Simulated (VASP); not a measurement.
# Li (Im-3m) in VASP: further runs

One crystal, Li, is run at these levels: PBEsol; tasks: single point.

All numbers are computed with VASP 6.6.1; they aren't measurements. Logs are shortened: lines on timing, memory, paths and dates and some standing lists are left out, and cuts for length are marked.

### Step 1. The cell of the first run

Symmetry: Im-3m, No. 229, cubic system. The conventional cell has a = 3.453 Å, b = 3.453 Å, c = 3.453 Å, α = 90.00°, β = 90.00°, γ = 90.00°. Li (site symmetry m-3m) is surrounded by 8 Li at 2.99 Å.

### Step 2. Single point, PBEsol (volume scaled by 0.96)

INCAR reads:

```
ALGO = Normal ; EDIFF = 1E-6
ENCUT = 520 ; GGA = PS
ISIF = 2 ; ISMEAR = -1
LASPH = True ; LCHARG = False
LREAL = False ; LWAVE = False
NBANDS = 8 ; NELM = 100
PREC = Accurate ; SIGMA = 0.08
```

KPOINTS reads:

```
k-points
0
Gamma
  15 15 15
```

POSCAR reads:

```
Li
1.0
   -1.7263484520      1.7263484520      1.7263484520
    1.7263484520     -1.7263484520      1.7263484520
    1.7263484520      1.7263484520     -1.7263484520
Li
1
Direct
    0.0000000000      0.0000000000      0.0000000000
```

Potentials or basis: VASP PAW PBE potentials, release 64 (Li_sv).

Launch:

```sh
cat potpaw_PBE.64/Li_sv/POTCAR > POTCAR
mpirun -np 1 vasp_std > vasp.out
```

OUTCAR:

```text
EDIFF = 1E-6
   ENCUT = 520
   GGA = PS
   ISIF = 2
   ISMEAR = -1
   LASPH = True
   LREAL = False
   NELM = 100
   PREC = Accurate

 ion  position               nearest neighbor table
   1  0.000  0.000  0.000-

  LATTYP: Found a body centered cubic cell.
 ALAT       =     3.4526969040

  Lattice vectors:

 A1 = (  -1.7263484520,   1.7263484520,   1.7263484520)
 A2 = (   1.7263484520,  -1.7263484520,   1.7263484520)
 A3 = (   1.7263484520,   1.7263484520,  -1.7263484520)

Analysis of symmetry for initial positions (statically):
=====================================================================
 Subroutine PRICEL returns:
 Original cell was already a primitive cell.

 Routine SETGRP: Setting up the symmetry group for a
 body centered cubic supercell.

 Subroutine GETGRP returns: Found 48 space group operations
 (whereof 48 operations were pure point group operations)
 out of a pool of 48 trial point group operations.

The static configuration has the point symmetry O_h .

Analysis of symmetry for dynamics (positions and initial velocities):
=====================================================================
 Subroutine PRICEL returns:
 Original cell was already a primitive cell.

 Routine SETGRP: Setting up the symmetry group for a
 body centered cubic supercell.

 Subroutine GETGRP returns: Found 48 space group operations
 (whereof 48 operations were pure point group operations)
 out of a pool of 48 trial point group operations.

The dynamic configuration has the point symmetry O_h .

 Subroutine INISYM returns: Found 48 space group operations
 (whereof 48 operations are pure point group operations),
 and found     1 'primitive' translations

----------------------------------------------------------------------------------------

                                     Primitive cell

  volume of cell :      20.5800

  direct lattice vectors                    reciprocal lattice vectors
    -1.726348452  1.726348452  1.726348452     0.000000000  0.289628666  0.289628666
     1.726348452 -1.726348452  1.726348452     0.289628666  0.000000000  0.289628666
     1.726348452  1.726348452 -1.726348452     0.289628666  0.289628666  0.000000000

  length of vectors
     2.990123230  2.990123230  2.990123230     0.409596788  0.409596788  0.409596788

  position of ions in fractional coordinates (direct lattice)
[... 71 lines left out ...]
   ISPIN  =      1    spin polarized calculation?
   LNONCOLLINEAR =      F non collinear calculations
   LSORBIT =      F    spin-orbit coupling
   LASPH  =      T    aspherical Exc in radial PAW
   ENCUT  =  520.0 eV  38.22 Ry    6.18 a.u.   5.56  5.56  5.56*2*pi/ulx,y,z
   NELM   =    100;   NELMIN=  2; NELMDL= -5     # of ELM steps
   EDIFF  = 0.1E-05   stopping-criterion for ELM
   LREAL  =      F    real-space projection
   EDIFFG = 0.1E-04   stopping-criterion for IOM
   NSW    =      0    number of steps for IOM
   IBRION =     -1    ionic relax: 0-MD 1-quasi-New 2-CG
   NFREE  =      0    steps in history (QN), initial steepest desc. (CG)
   ISIF   =      2    stress and relaxation
   ISYM   =      2    0-nonsym 1-usesym 2-fastsym
   POTIM  = 0.5000    time-step for ionic-motion
   TEBEG  =    0.0;   TEEND  =   0.0 temperature during run
   PSTRESS=    0.0 pullay stress
   NELECT =       3.0000    total number of electrons
   NUPDOWN=      -1.0000    fix difference up-down
   EMIN   =  10.00;   EMAX   =-10.00  energy-range for DOS
   EFERMI =   0.00;   METHOD = LEGACY
   ISMEAR =    -1;   SIGMA  =   0.08  broadening in eV -4-tet -1-fermi 0-gaus
   EFERMI_NEDOS =   21; number of points for ismear=-14 and -15
   IALGO  =     38    algorithm
   IMIX   =      4    mixing-type and parameters
     AMIX     =   0.40;   BMIX     =  1.00
     AMIX_MAG =   1.60;   BMIX_MAG =  1.00
  volume/ion in A,a.u.               =      20.58       138.88
  Fermi-wavevector in a.u.,A,eV,Ry     =   0.861589  1.628167 10.100088  0.742336
  Thomas-Fermi vector in A             =   1.979265
   LORBIT       =      0    0 simple, 1 ext, 2 COOP (PROOUT), +10 PAW based schemes
   GGA     = PS    functional components
   LHFCALC =     F    Hartree Fock is set to
   AEXX    =    0.0000 exact exchange contribution
   IVDW    =     0    specifies the selected vdW correction
   LEPSILON=     F    determine dielectric tensor
   LRPA    =     F    only Hartree local field effects (RPA)
 non-spin polarized calculation
  energy-cutoff  :      520.00
  volume of cell :       20.58
 maximum number of plane-waves:       570
   NGX = 11   NGY = 11   NGZ = 11

 number of electron       2.9999996 magnetization

 Free energy of the ion-electron system (eV)
  ---------------------------------------------------
  ext. energy  EPLUGINS =         0.00000000
  ---------------------------------------------------
  free energy    TOTEN  =        -1.97008642 eV

  energy without entropy =       -1.95915875  energy(sigma->0) =       -1.96462258

 E-fermi :   0.6169     XC(G=0):  -6.9807

 val. band max:        0.5605188671   @ k =  -0.3333   0.3333   0.2667
 cond. band min:       0.6376461212   @ k =   0.2000   0.2000   0.1333
 fundamental gap:      0.0771272541
 Fermi energy:         0.6169457282

 k-point     1 :       0.0000    0.0000    0.0000
  band No.  band energies     occupation
      1     -45.3539      2.00000
      2      -2.9497      2.00000
      3      15.0602      0.00000
      4      15.0602      0.00000
      5      15.0602      0.00000
      6      19.7531      0.00000
      7      19.7531      0.00000
      8      19.7531      0.00000
[... 243 lines left out ...]
 k-point    24 :       0.4000    0.2000    0.0000
  band No.  band energies     occupation
      1     -45.3330      2.00000
      2       1.5773      0.00001
      3       3.8061      0.00000
      4       7.8486      0.00000
      5      11.1953      0.00000
      6      17.6717      0.00000
      7      19.3870      0.00000
      8      21.5605      0.00000

 [... further k-points ...]
[... 5 lines left out ...]
  --------------------------------------------------------------------------------------
  -------------------------------------------------------------------------------------
  Total       -0.0392677     -0.0392677     -0.0392677      0.0000000      0.0000000      0.0000000
  in kB       -3.0570400     -3.0570400     -3.0570400      0.0000000      0.0000000      0.0000000
  external PRESSURE =      -3.0570400 kB  Pullay stress =       0.0000000 kB

 VOLUME and BASIS-vectors are now :
 -----------------------------------------------------------------------------
  energy-cutoff  :      520.00
  volume of cell :       20.58
      direct lattice vectors                 reciprocal lattice vectors
    -1.726348452  1.726348452  1.726348452     0.000000000  0.289628666  0.289628666
     1.726348452 -1.726348452  1.726348452     0.289628666  0.000000000  0.289628666
     1.726348452  1.726348452 -1.726348452     0.289628666  0.289628666  0.000000000

 POSITION                                       TOTAL-FORCE (eV/Angst)
 -----------------------------------------------------------------------------------
      0.00000      0.00000      0.00000         0.000000     -0.000000     -0.000000
 -----------------------------------------------------------------------------------
    total drift:                               -0.000000     -0.000000      0.000000

  FREE ENERGIE OF THE ION-ELECTRON SYSTEM (eV)
  ---------------------------------------------------
  free  energy   TOTEN  =        -1.9700864167 eV

  energy  without entropy=       -1.9591587525  energy(sigma->0) =       -1.96462258
```

OSZICAR:

```text
N       E                     dE             d eps       ncg     rms          rms(c)
DAV:   1    -0.133588983901E+00   -0.13359E+00   -0.70735E+02  1936   0.257E+02
DAV:   2    -0.194590988076E+01   -0.18123E+01   -0.17547E+01  2824   0.343E+01
DAV:   3    -0.197210294653E+01   -0.26193E-01   -0.26176E-01  2168   0.342E+00
DAV:   4    -0.197252611395E+01   -0.42317E-03   -0.42316E-03  2856   0.348E-01
DAV:   5    -0.197252931029E+01   -0.31963E-05   -0.31964E-05  2280   0.178E-02    0.353E-01
DAV:   6    -0.197081205276E+01    0.17173E-02   -0.63001E-04  2760   0.109E-01    0.197E-01
DAV:   7    -0.197007434290E+01    0.73771E-03   -0.14233E-03  2576   0.176E-01    0.284E-02
DAV:   8    -0.197008846728E+01   -0.14124E-04   -0.15592E-04  2208   0.664E-02    0.310E-03
DAV:   9    -0.197008701744E+01    0.14498E-05   -0.23707E-06  2448   0.961E-03    0.723E-04
DAV:  10    -0.197008641669E+01    0.60075E-06   -0.83443E-08  1272   0.167E-03
   1 F= -.19700864E+01 E0= -.19646226E+01  d E =-.109277E-01
```

stdout:

```text
POSCAR found type information on POSCAR Li
 POSCAR found :  1 types and       1 ions
 scaLAPACK will be used
 -----------------------------------------------------------------------------
|                                                                             |
|                                                                             |
|     You enforced a specific xc type in the INCAR file but a different       |
|     I HOPE YOU KNOW WHAT YOU ARE DOING!                                     |
|                                                                             |
 -----------------------------------------------------------------------------

 LDA part: xc-table for (Slater+PW92), standard interpolation
 POSCAR, INCAR and KPOINTS ok, starting setup
 FFT: planning ... GRIDC
 FFT: planning ... GRID_SOFT
 FFT: planning ... GRID
 WAVECAR not read
 entering main loop
```

Run time: 7.4 s. Hardware: 1 thread of AMD EPYC 9R45 (Zen 5), shared host; peak memory 0.11 GiB.

Results:

```yaml
Free_energy: -1.9701 eV
Band_gap_on_the_k_mesh: none (metal or under the smearing width)
```

Caveat: the cutoff is under 1.25 times the usual one of these potentials, so pressure, stress and relaxed cells hold a basis-set (Pulay) error; the PAW data sets were made with another functional, which shifts forces and pressure a little.

### Step 3. Single point, PBEsol (volume scaled by 0.99)

INCAR reads:

```
SYSTEM = Li
  ALGO = Normal
  EDIFF = 1E-6
  ENCUT = 520
  GGA = PS
  ISIF = 2
  ISMEAR = -1
  LASPH = .True.
  LCHARG = .False.
  LREAL = .False.
  LWAVE = .False.
  NBANDS = 8
  NELM = 100
  PREC = Accurate
  SIGMA = 0.08
```

KPOINTS reads:

```
k-points
0
Gamma
  15 15 15
  0 0 0
```

POSCAR reads:

```
Li
1.0
   -1.7441471135      1.7441471135      1.7441471135
    1.7441471135     -1.7441471135      1.7441471135
    1.7441471135      1.7441471135     -1.7441471135
Li
1
Direct
    0.0000000000      0.0000000000      0.0000000000
```

Potentials or basis: VASP PAW PBE potentials, release 64 (Li_sv).

Launch:

```sh
cat potpaw_PBE.64/Li_sv/POTCAR > POTCAR
mpirun -np 1 vasp_std > vasp.out
```

It took 7.4 s on 1 thread of AMD EPYC 9R45 (Zen 5), shared host; peak memory 0.11 GiB.

Results (log left out):

```
Free energy            : -1.9686 eV
Band gap on the k mesh : none (metal or under the smearing width)
```

Levels at points of the mesh, in eV from the Fermi level:
```
           k point  band 1  band 2  band 3  band 4
(0.00, 0.00, 0.00)  -46.02   -3.53   14.13   14.13
```

Caveat: the cutoff is under 1.25 times the usual one of these potentials, so pressure, stress and relaxed cells hold a basis-set (Pulay) error; the PAW data sets were made with another functional, which shifts forces and pressure a little.

### Step 4. Single point, PBEsol (volume scaled by 1.02)

INCAR reads:

```
PREC     = Accurate       # precision mode
ENCUT    = 520            # plane-wave cutoff, eV
EDIFF    = 1E-6           # SCF threshold, eV
ISMEAR   = -1             # smearing method
SIGMA    = 0.08           # smearing width, eV
LREAL    = F              # projectors in reciprocal space
LASPH    = T              # aspherical terms in the spheres
NELM     = 100            # most SCF steps
ALGO     = Normal         # electronic algorithm
ISIF     = 2              # what is computed and relaxed
LWAVE    = F              # write WAVECAR
LCHARG   = F              # write CHGCAR
GGA      = PS             # functional
NBANDS   = 8              # bands
```

KPOINTS reads:

```
Automatic mesh
0
Gamma
  15 15 15
```

POSCAR reads:

```
Li
1.0
   -1.7615897417      1.7615897417      1.7615897417
    1.7615897417     -1.7615897417      1.7615897417
    1.7615897417      1.7615897417     -1.7615897417
Li
1
Direct
    0.0000000000      0.0000000000      0.0000000000
```

Potentials or basis: VASP PAW PBE potentials, release 64 (Li_sv).

Launch:

```sh
cat potpaw_PBE.64/Li_sv/POTCAR > POTCAR
mpirun -np 1 vasp_std > vasp.out
```

OUTCAR:

```text
PREC = Accurate
   ENCUT = 520
   EDIFF = 1E-6
   ISMEAR = -1
   LREAL = F
   LASPH = T
   NELM = 100
   ISIF = 2
   GGA = PS

 ion  position               nearest neighbor table
   1  0.000  0.000  0.000-

  LATTYP: Found a body centered cubic cell.
 ALAT       =     3.5231794834

  Lattice vectors:

 A1 = (  -1.7615897417,   1.7615897417,   1.7615897417)
 A2 = (   1.7615897417,  -1.7615897417,   1.7615897417)
 A3 = (   1.7615897417,   1.7615897417,  -1.7615897417)

Analysis of symmetry for initial positions (statically):
=====================================================================
 Subroutine PRICEL returns:
 Original cell was already a primitive cell.

 Routine SETGRP: Setting up the symmetry group for a
 body centered cubic supercell.

 Subroutine GETGRP returns: Found 48 space group operations
 (whereof 48 operations were pure point group operations)
 out of a pool of 48 trial point group operations.

The static configuration has the point symmetry O_h .

Analysis of symmetry for dynamics (positions and initial velocities):
=====================================================================
 Subroutine PRICEL returns:
[... 159 lines left out ...]
 fundamental gap:      0.0821297139
 Fermi energy:         0.4523882642

 k-point     1 :       0.0000    0.0000    0.0000
  band No.  band energies     occupation
      1     -45.6217      2.00000
      2      -3.0314      2.00000
      3      14.2919      0.00000
      4      14.2919      0.00000
      5      14.2920      0.00000
      6      18.8559      0.00000
      7      18.8559      0.00000
      8      18.8559      0.00000
[... 243 lines left out ...]
 k-point    24 :       0.4000    0.2000    0.0000
  band No.  band energies     occupation
      1     -45.6053      2.00000
      2       1.3996      0.00001
      3       3.4932      0.00000
      4       7.3505      0.00000
      5      10.5948      0.00000
      6      16.8109      0.00000
      7      18.4735      0.00000
      8      20.5869      0.00000

 [... further k-points ...]

------------------------ aborting loop because EDIFF is reached ----------------------------------------

  FORCE on cell =-STRESS in cart. coord.  units (eV):
  Direction    XX          YY          ZZ          XY          YZ          ZX
  --------------------------------------------------------------------------------------
  -------------------------------------------------------------------------------------
  Total       -0.1362633     -0.1362633     -0.1362633     -0.0000000      0.0000000      0.0000000
  in kB       -9.9842464     -9.9842464     -9.9842464     -0.0000000      0.0000000      0.0000000
  external PRESSURE =      -9.9842464 kB  Pullay stress =       0.0000000 kB

 VOLUME and BASIS-vectors are now :
 -----------------------------------------------------------------------------
  energy-cutoff  :      520.00
  volume of cell :       21.87
      direct lattice vectors                 reciprocal lattice vectors
    -1.761589742  1.761589742  1.761589742     0.000000000  0.283834532  0.283834532
     1.761589742 -1.761589742  1.761589742     0.283834532  0.000000000  0.283834532
     1.761589742  1.761589742 -1.761589742     0.283834532  0.283834532  0.000000000

 POSITION                                       TOTAL-FORCE (eV/Angst)
 -----------------------------------------------------------------------------------
      0.00000      0.00000      0.00000         0.000000      0.000000     -0.000000
 -----------------------------------------------------------------------------------
    total drift:                               -0.000000     -0.000000      0.000000

  FREE ENERGIE OF THE ION-ELECTRON SYSTEM (eV)
  ---------------------------------------------------
  free  energy   TOTEN  =        -1.9657694529 eV

  energy  without entropy=       -1.9546501044  energy(sigma->0) =       -1.96020978
```

OSZICAR:

```text
N       E                     dE             d eps       ncg     rms          rms(c)
DAV:   1    -0.203573940573E+00   -0.20357E+00   -0.71384E+02  1936   0.266E+02
DAV:   2    -0.193747173165E+01   -0.17339E+01   -0.16965E+01  2824   0.340E+01
DAV:   3    -0.196818312088E+01   -0.30711E-01   -0.30677E-01  2256   0.315E+00
DAV:   4    -0.196842644098E+01   -0.24332E-03   -0.24332E-03  2904   0.293E-01
DAV:   5    -0.196842741986E+01   -0.97888E-06   -0.97889E-06  2328   0.129E-02    0.399E-01
DAV:   6    -0.196656874775E+01    0.18587E-02   -0.58116E-04  2824   0.105E-01    0.223E-01
DAV:   7    -0.196575977352E+01    0.80897E-03   -0.13320E-03  2672   0.174E-01    0.263E-02
DAV:   8    -0.196577125055E+01   -0.11477E-04   -0.14993E-04  2224   0.602E-02    0.307E-03
DAV:   9    -0.196576993356E+01    0.13170E-05   -0.12821E-06  2456   0.870E-03    0.689E-04
DAV:  10    -0.196576945290E+01    0.48066E-06   -0.66472E-08  1184   0.170E-03
   1 F= -.19657695E+01 E0= -.19602098E+01  d E =-.111193E-01
```

It took 7.3 s on 1 thread of AMD EPYC 9R45 (Zen 5), shared host; peak memory 0.11 GiB.

What came out:

* Free energy: -1.9658 eV
* Band gap on the k mesh: none (metal or under the smearing width)

Levels at points of the mesh, in eV from the Fermi level:
| k point | band 1 | band 2 | band 3 | band 4 | band 5 | band 6 |
| --- | --- | --- | --- | --- | --- | --- |
| (0.00, 0.00, 0.00) | -46.07 | -3.48 | 13.84 | 13.84 | 13.84 | 18.40 |

Caveat: the cutoff is under 1.25 times the usual one of these potentials, so pressure, stress and relaxed cells hold a basis-set (Pulay) error; the PAW data sets were made with another functional, which shifts forces and pressure a little.

### Step 5. Single point, PBEsol (volume scaled by 1.06)

INCAR reads:

```
SYSTEM = Li
PREC = Accurate ; ENCUT = 520
EDIFF = 1E-6 ; ISMEAR = -1
SIGMA = 0.08 ; LREAL = .FALSE.
LASPH = .TRUE. ; NELM = 80
ALGO = Normal ; ISIF = 2
LWAVE = .FALSE. ; LCHARG = .FALSE.
GGA = PS ; NBANDS = 8
```

KPOINTS reads:

```
Automatic mesh
0
G
  15 15 15
  0 0 0
```

POSCAR reads:

```
Li
1.0
   -1.7843224392      1.7843224392      1.7843224392
    1.7843224392     -1.7843224392      1.7843224392
    1.7843224392      1.7843224392     -1.7843224392
Li
1
Direct
    0.0000000000      0.0000000000      0.0000000000
```

Launch:

```sh
cat potpaw_PBE.64/Li_sv/POTCAR > POTCAR
mpirun -np 1 vasp_std > vasp.out
```

Run time: 7.5 s. Hardware: 1 thread of AMD EPYC 9R45 (Zen 5), shared host; peak memory 0.1 GiB.

The run converged. Its results:

```
Free energy            : -1.9601 eV
Band gap on the k mesh : none (metal or under the smearing width)
```

Levels at points of the mesh, in eV from the Fermi level:
| k point | band 1 | band 2 | band 3 | band 4 | band 5 |
| --- | --- | --- | --- | --- | --- |
| (0.00, 0.00, 0.00) | -46.14 | -3.43 | 13.47 | 13.47 | 13.47 |

Caveat: the cutoff is under 1.25 times the usual one of these potentials, so pressure, stress and relaxed cells hold a basis-set (Pulay) error; the PAW data sets were made with another functional, which shifts forces and pressure a little.

(Continued in part 2 of 2.)
